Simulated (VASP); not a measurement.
# YTe in VASP: single point with PBEsol

Aim: the single point of YTe with PBEsol.

Program: VASP 6.6.1. These are calculated values, not measurements. Logs are shortened: lines on timing, memory, paths and dates and some standing lists are left out, and cuts for length are marked.

**1. The cell of the first run**

The typed cell holds 2 atoms: a = 4.299 Å, b = 4.299 Å, c = 4.299 Å, α = 60.00°, β = 60.00°, γ = 60.00°.

**2. Single point, PBEsol**

File INCAR:

```
PREC = Accurate ; ENCUT = 520
EDIFF = 1E-6 ; ISMEAR = 1
SIGMA = 0.05 ; LREAL = F
LASPH = T ; NELM = 60
ALGO = Normal ; ISIF = 2
LWAVE = F ; LCHARG = F
GGA = PS ; NBANDS = 16
```

File KPOINTS:

```
Automatic mesh
0
Gamma
  5 5 5
```

File POSCAR:

```
YTe
1.0
    0.0000000000      3.0400000000      3.0400000000
    3.0400000000      0.0000000000      3.0400000000
    3.0400000000      3.0400000000      0.0000000000
Y Te
1 1
Direct
    0.4769923482      0.4879246209      0.5094230287
   -0.0229006300     -0.0121479725      0.0093623782
```

Potentials or basis: VASP PAW PBE potentials, release 64 (Y_sv, Te).

Started as:

```
> cat potpaw_PBE.64/Y_sv/POTCAR potpaw_PBE.64/Te/POTCAR > POTCAR
> mpirun -np 1 vasp_std > vasp.out
```

OUTCAR:

```text
PREC = Accurate
   ENCUT = 520
   EDIFF = 1E-6
   ISMEAR = 1
   LREAL = F
   LASPH = T
   NELM = 60
   ISIF = 2
   GGA = PS

 ion  position               nearest neighbor table
   1  0.477  0.488  0.509-   2 3.04   2 3.04   2 3.04   2 3.04   2 3.04   2 3.04
   2  0.977  0.988  0.009-   1 3.04   1 3.04   1 3.04   1 3.04   1 3.04   1 3.04

  LATTYP: Found a face centered cubic cell.
 ALAT       =     6.0800000000

  Lattice vectors:

 A1 = (   0.0000000000,   3.0400000000,   3.0400000000)
 A2 = (   3.0400000000,   0.0000000000,   3.0400000000)
 A3 = (   3.0400000000,   3.0400000000,   0.0000000000)

Analysis of symmetry for initial positions (statically):
=====================================================================
 Subroutine PRICEL returns:
 Original cell was already a primitive cell.

 Routine SETGRP: Setting up the symmetry group for a
 face centered cubic supercell.

 Subroutine GETGRP returns: Found  1 space group operations
 (whereof  1 operations were pure point group operations)
 out of a pool of 48 trial point group operations.

The static configuration has the point symmetry C_1 .

Analysis of symmetry for dynamics (positions and initial velocities):
=====================================================================
 Subroutine PRICEL returns:
 Original cell was already a primitive cell.

 Routine SETGRP: Setting up the symmetry group for a
 face centered cubic supercell.

 Subroutine GETGRP returns: Found  1 space group operations
 (whereof  1 operations were pure point group operations)
 out of a pool of 48 trial point group operations.

The dynamic configuration has the point symmetry C_1 .

 Subroutine INISYM returns: Found  1 space group operations
 (whereof  1 operations are pure point group operations),
 and found     1 'primitive' translations

----------------------------------------------------------------------------------------

                                     Primitive cell

  volume of cell :      56.1889

  direct lattice vectors                    reciprocal lattice vectors
     0.000000000  3.040000000  3.040000000    -0.164473684  0.164473684  0.164473684
     3.040000000  0.000000000  3.040000000     0.164473684 -0.164473684  0.164473684
     3.040000000  3.040000000  0.000000000     0.164473684  0.164473684 -0.164473684

  length of vectors
     4.299209230  4.299209230  4.299209230     0.284876778  0.284876778  0.284876778

  position of ions in fractional coordinates (direct lattice)
     0.476992348  0.487924621  0.509423029
     0.977099370  0.987852027  0.009362378

  ion indices of the primitive-cell ions
   primitive index   ion index
                 1           1
                 2           2

----------------------------------------------------------------------------------------

 KPOINTS: Automatic mesh

Automatic generation of k-mesh.
 Grid dimensions read from file:
 generate k-points for:    5    5    5

 Generating k-lattice:

  Cartesian coordinates                     Fractional coordinates (reciprocal lattice)
    -0.032894737  0.032894737  0.032894737     0.200000000  0.000000000  0.000000000
     0.032894737 -0.032894737  0.032894737     0.000000000  0.200000000  0.000000000
     0.032894737  0.032894737 -0.032894737     0.000000000  0.000000000  0.200000000

  Length of vectors
     0.056975356  0.056975356  0.056975356

  Shift w.r.t. Gamma in fractional coordinates (k-lattice)
     0.000000000  0.000000000  0.000000000

 Subroutine IBZKPT returns following result:
 ===========================================

 Found     63 irreducible k-points:

 Following reciprocal coordinates:
            Coordinates               Weight
  0.000000  0.000000  0.000000      1.000000
  0.200000  0.000000  0.000000      2.000000
  0.000000  0.200000  0.000000      2.000000
  0.000000  0.000000  0.200000      2.000000
  0.200000  0.200000  0.200000      2.000000
  0.400000  0.000000  0.000000      2.000000
[... 16 lines left out ...]
  0.200000  0.400000  0.400000      2.000000
  0.400000  0.000000  0.200000      2.000000
 [... further k-points ...]
   k-points           NKPTS =     63   k-points in BZ     NKDIM =     63   number of bands    NBANDS=     16
   number of dos      NEDOS =    301   number of ions     NIONS =      2
   total plane-waves  NPLWV =  32768
   dimension x,y,z NGX =    32 NGY =   32 NGZ =   32
   dimension x,y,z NGXF=    64 NGYF=   64 NGZF=   64
   ions per type =               1   1
   NGX,Y,Z   is equivalent  to a cutoff of  12.37, 12.37, 12.37 a.u.
   NGXF,Y,Z  is equivalent  to a cutoff of  24.75, 24.75, 24.75 a.u.
 SYSTEM =  unknown system
   PREC   = accura    normal or accurate (medium, high low for compatibility)
   ISTART =      0    job   : 0-new  1-cont  2-samecut
   ICHARG =      2    charge: 1-file 2-atom 10-const
   ISPIN  =      1    spin polarized calculation?
   LNONCOLLINEAR =      F non collinear calculations
   LSORBIT =      F    spin-orbit coupling
   LASPH  =      T    aspherical Exc in radial PAW
   ENCUT  =  520.0 eV  38.22 Ry    6.18 a.u.   7.99  7.99  7.99*2*pi/ulx,y,z
   NELM   =     60;   NELMIN=  2; NELMDL= -5     # of ELM steps
   EDIFF  = 0.1E-05   stopping-criterion for ELM
   LREAL  =      F    real-space projection
   EDIFFG = 0.1E-04   stopping-criterion for IOM
   NSW    =      0    number of steps for IOM
   IBRION =     -1    ionic relax: 0-MD 1-quasi-New 2-CG
   NFREE  =      0    steps in history (QN), initial steepest desc. (CG)
   ISIF   =      2    stress and relaxation
   ISYM   =      2    0-nonsym 1-usesym 2-fastsym
   POTIM  = 0.5000    time-step for ionic-motion
   TEBEG  =    0.0;   TEEND  =   0.0 temperature during run
   PSTRESS=    0.0 pullay stress
   NELECT =      17.0000    total number of electrons
   NUPDOWN=      -1.0000    fix difference up-down
   EMIN   =  10.00;   EMAX   =-10.00  energy-range for DOS
   EFERMI =   0.00;   METHOD = LEGACY
   ISMEAR =     1;   SIGMA  =   0.05  broadening in eV -4-tet -1-fermi 0-gaus
   EFERMI_NEDOS =   21; number of points for ismear=-14 and -15
   IALGO  =     38    algorithm
   IMIX   =      4    mixing-type and parameters
     AMIX     =   0.40;   BMIX     =  1.00
     AMIX_MAG =   1.60;   BMIX_MAG =  1.00
  volume/ion in A,a.u.               =      28.09       189.59
  Fermi-wavevector in a.u.,A,eV,Ry     =   1.099025  2.076856 16.433877  1.207856
  Thomas-Fermi vector in A             =   2.235412
   LORBIT       =      0    0 simple, 1 ext, 2 COOP (PROOUT), +10 PAW based schemes
   GGA     = PS    functional components
   LHFCALC =     F    Hartree Fock is set to
   AEXX    =    0.0000 exact exchange contribution
   IVDW    =     0    specifies the selected vdW correction
   LEPSILON=     F    determine dielectric tensor
   LRPA    =     F    only Hartree local field effects (RPA)
 non-spin polarized calculation
 Methfessel and Paxton  Order N= 1 SIGMA  =   0.05
  energy-cutoff  :      520.00
  volume of cell :       56.19
 maximum number of plane-waves:      1524
   NGX = 15   NGY = 15   NGZ = 15

 number of electron      16.9999999 magnetization

 Free energy of the ion-electron system (eV)
  ---------------------------------------------------
  ext. energy  EPLUGINS =         0.00000000
  ---------------------------------------------------
  free energy    TOTEN  =       -13.09924124 eV

  energy without entropy =      -13.09858615  energy(sigma->0) =      -13.09902287

 E-fermi :   7.0895     XC(G=0): -10.0765

 val. band max:        7.0200475880   @ k =   0.2000   0.0000   0.0000
 cond. band min:       7.1138886365   @ k =   0.2000   0.4000  -0.2000
 fundamental gap:      0.0938410485
 Fermi energy:         7.0895317453

 k-point     1 :       0.0000    0.0000    0.0000
  band No.  band energies     occupation
      1     -36.7335      2.00000
      2     -16.7518      2.00000
      3     -16.7518      2.00000
      4     -16.7518      2.00000
      5      -6.3496      2.00000
      6       4.7643      2.00000
[... 8 lines left out ...]
     15      12.1437      0.00000
     16      17.3612      0.00000

 k-point     2 :       0.2000    0.0000    0.0000
  band No.  band energies     occupation
      1     -36.7311      2.00000
      2     -16.8045      2.00000
      3     -16.7539      2.00000
      4     -16.7539      2.00000
      5      -6.0003      2.00000
      6       2.7839      2.00000
[... 8 lines left out ...]
     15      13.0975      0.00000
     16      14.7959      0.00000

 k-point     3 :       0.0000    0.2000    0.0000
  band No.  band energies     occupation
      1     -36.7311      2.00000
      2     -16.8045      2.00000
      3     -16.7539      2.00000
      4     -16.7539      2.00000
      5      -6.0003      2.00000
      6       2.7839      2.00000
[... 8 lines left out ...]
     15      13.0975      0.00000
     16      14.7959      0.00000

 k-point     4 :       0.0000    0.0000    0.2000
  band No.  band energies     occupation
      1     -36.7311      2.00000
      2     -16.8045      2.00000
      3     -16.7539      2.00000
      4     -16.7539      2.00000
      5      -6.0003      2.00000
      6       2.7839      2.00000
[... 8 lines left out ...]
     15      13.0975      0.00000
     16      14.7959      0.00000

 k-point     5 :       0.2000    0.2000    0.2000
  band No.  band energies     occupation
      1     -36.7311      2.00000
      2     -16.8045      2.00000
      3     -16.7539      2.00000
      4     -16.7539      2.00000
      5      -6.0003      2.00000
      6       2.7839      2.00000
[... 8 lines left out ...]
     15      13.0975      0.00000
     16      14.7959      0.00000

 k-point     6 :       0.4000    0.0000    0.0000
  band No.  band energies     occupation
      1     -36.7271      2.00000
      2     -16.8873      2.00000
      3     -16.7573      2.00000
      4     -16.7573      2.00000
      5      -5.3191      2.00000
      6       0.8447      2.00000
[... 8 lines left out ...]
     15      12.6244      0.00000
     16      12.6244      0.00000

 k-point     7 :       0.0000    0.4000    0.0000
  band No.  band energies     occupation
      1     -36.7271      2.00000
      2     -16.8873      2.00000
      3     -16.7573      2.00000
      4     -16.7573      2.00000
      5      -5.3191      2.00000
      6       0.8447      2.00000
[... 8 lines left out ...]
     15      12.6244      0.00000
     16      12.6244      0.00000

 k-point     8 :       0.0000    0.0000    0.4000
  band No.  band energies     occupation
      1     -36.7271      2.00000
      2     -16.8873      2.00000
      3     -16.7573      2.00000
      4     -16.7573      2.00000
      5      -5.3191      2.00000
      6       0.8447      2.00000
[... 8 lines left out ...]
     15      12.6244      0.00000
     16      12.6244      0.00000

 k-point     9 :       0.4000    0.4000    0.4000
  band No.  band energies     occupation
      1     -36.7271      2.00000
      2     -16.8873      2.00000
      3     -16.7573      2.00000
      4     -16.7573      2.00000
      5      -5.3191      2.00000
      6       0.8447      2.00000
[... 8 lines left out ...]
     15      12.6244      0.00000
     16      12.6244      0.00000
[... 172 lines left out ...]
 k-point    19 :       0.2000   -0.2000   -0.2000
  band No.  band energies     occupation
      1     -36.7267      2.00000
      2     -16.8544      2.00000
      3     -16.7766      2.00000
      4     -16.7741      2.00000
      5      -5.4937      2.00000
      6       1.4550      2.00000
[... 8 lines left out ...]
     15      12.7669      0.00000
     16      13.7839      0.00000

 k-point    20 :       0.4000    0.4000    0.2000
  band No.  band energies     occupation
      1     -36.7267      2.00000
      2     -16.8544      2.00000
      3     -16.7766      2.00000
      4     -16.7741      2.00000
      5      -5.4937      2.00000
      6       1.4550      2.00000
[... 8 lines left out ...]
     15      12.7669      0.00000
     16      13.7839      0.00000

 k-point    21 :       0.0000    0.2000    0.4000
  band No.  band energies     occupation
      1     -36.7267      2.00000
      2     -16.8544      2.00000
      3     -16.7766      2.00000
      4     -16.7741      2.00000
      5      -5.4937      2.00000
      6       1.4550      2.00000
[... 8 lines left out ...]
     15      12.7669      0.00000
     16      13.7839      0.00000

 k-point    22 :      -0.2000    0.2000   -0.2000
  band No.  band energies     occupation
      1     -36.7267      2.00000
      2     -16.8544      2.00000
      3     -16.7766      2.00000
      4     -16.7741      2.00000
      5      -5.4937      2.00000
      6       1.4550      2.00000
[... 8 lines left out ...]
     15      12.7669      0.00000
     16      13.7839      0.00000

 k-point    23 :       0.2000    0.4000    0.4000
  band No.  band energies     occupation
      1     -36.7267      2.00000
      2     -16.8544      2.00000
      3     -16.7766      2.00000
      4     -16.7741      2.00000
      5      -5.4937      2.00000
      6       1.4550      2.00000
[... 8 lines left out ...]
     15      12.7669      0.00000
     16      13.7839      0.00000

 k-point    24 :       0.4000    0.0000    0.2000
  band No.  band energies     occupation
      1     -36.7267      2.00000
      2     -16.8544      2.00000
      3     -16.7766      2.00000
      4     -16.7741      2.00000
      5      -5.4937      2.00000
      6       1.4550      2.00000
[... 8 lines left out ...]
     15      12.7669      0.00000
     16      13.7839      0.00000

 [... further k-points ...]

------------------------ aborting loop because EDIFF is reached ----------------------------------------

  FORCE on cell =-STRESS in cart. coord.  units (eV):
  Direction    XX          YY          ZZ          XY          YZ          ZX
  --------------------------------------------------------------------------------------
  -------------------------------------------------------------------------------------
  Total        0.0702354      0.0702313      0.0702630      0.0000074     -0.0000082     -0.0000032
  in kB        2.0027010      2.0025838      2.0034856      0.0002104     -0.0002350     -0.0000914
  external PRESSURE =       2.0029235 kB  Pullay stress =       0.0000000 kB

 VOLUME and BASIS-vectors are now :
 -----------------------------------------------------------------------------
  energy-cutoff  :      520.00
  volume of cell :       56.19
      direct lattice vectors                 reciprocal lattice vectors
     0.000000000  3.040000000  3.040000000    -0.164473684  0.164473684  0.164473684
     3.040000000  0.000000000  3.040000000     0.164473684 -0.164473684  0.164473684
     3.040000000  3.040000000  0.000000000     0.164473684  0.164473684 -0.164473684

 POSITION                                       TOTAL-FORCE (eV/Angst)
 -----------------------------------------------------------------------------------
      3.03194      2.99870      2.93335        -0.002457      0.000856      0.000635
      3.03153      2.99884      5.97345         0.002457     -0.000856     -0.000635
 -----------------------------------------------------------------------------------
    total drift:                               -0.000042      0.000033     -0.000064

  FREE ENERGIE OF THE ION-ELECTRON SYSTEM (eV)
  ---------------------------------------------------
  free  energy   TOTEN  =       -13.0992412371 eV

  energy  without entropy=      -13.0985861495  energy(sigma->0) =      -13.09902287
```

It took 58 s on 1 thread of AMD EPYC 7R43 (Zen 3), shared host; peak memory 0.19 GiB.

Results:

```
Free energy            : -13.0992 eV
Pressure               : 0.2 GPa
Band gap on the k mesh : zero (an odd number of electrons rules out a gap without spin polarisation)
```

Forces on the atoms (eV/Å):
```
Y   -0.002  0.001  0.001
Te   0.002 -0.001 -0.001
```

Caveat: the PAW data sets were made with another functional, which shifts forces and pressure a little; spin-orbit coupling is left out, which moves the levels of the heavy elements.
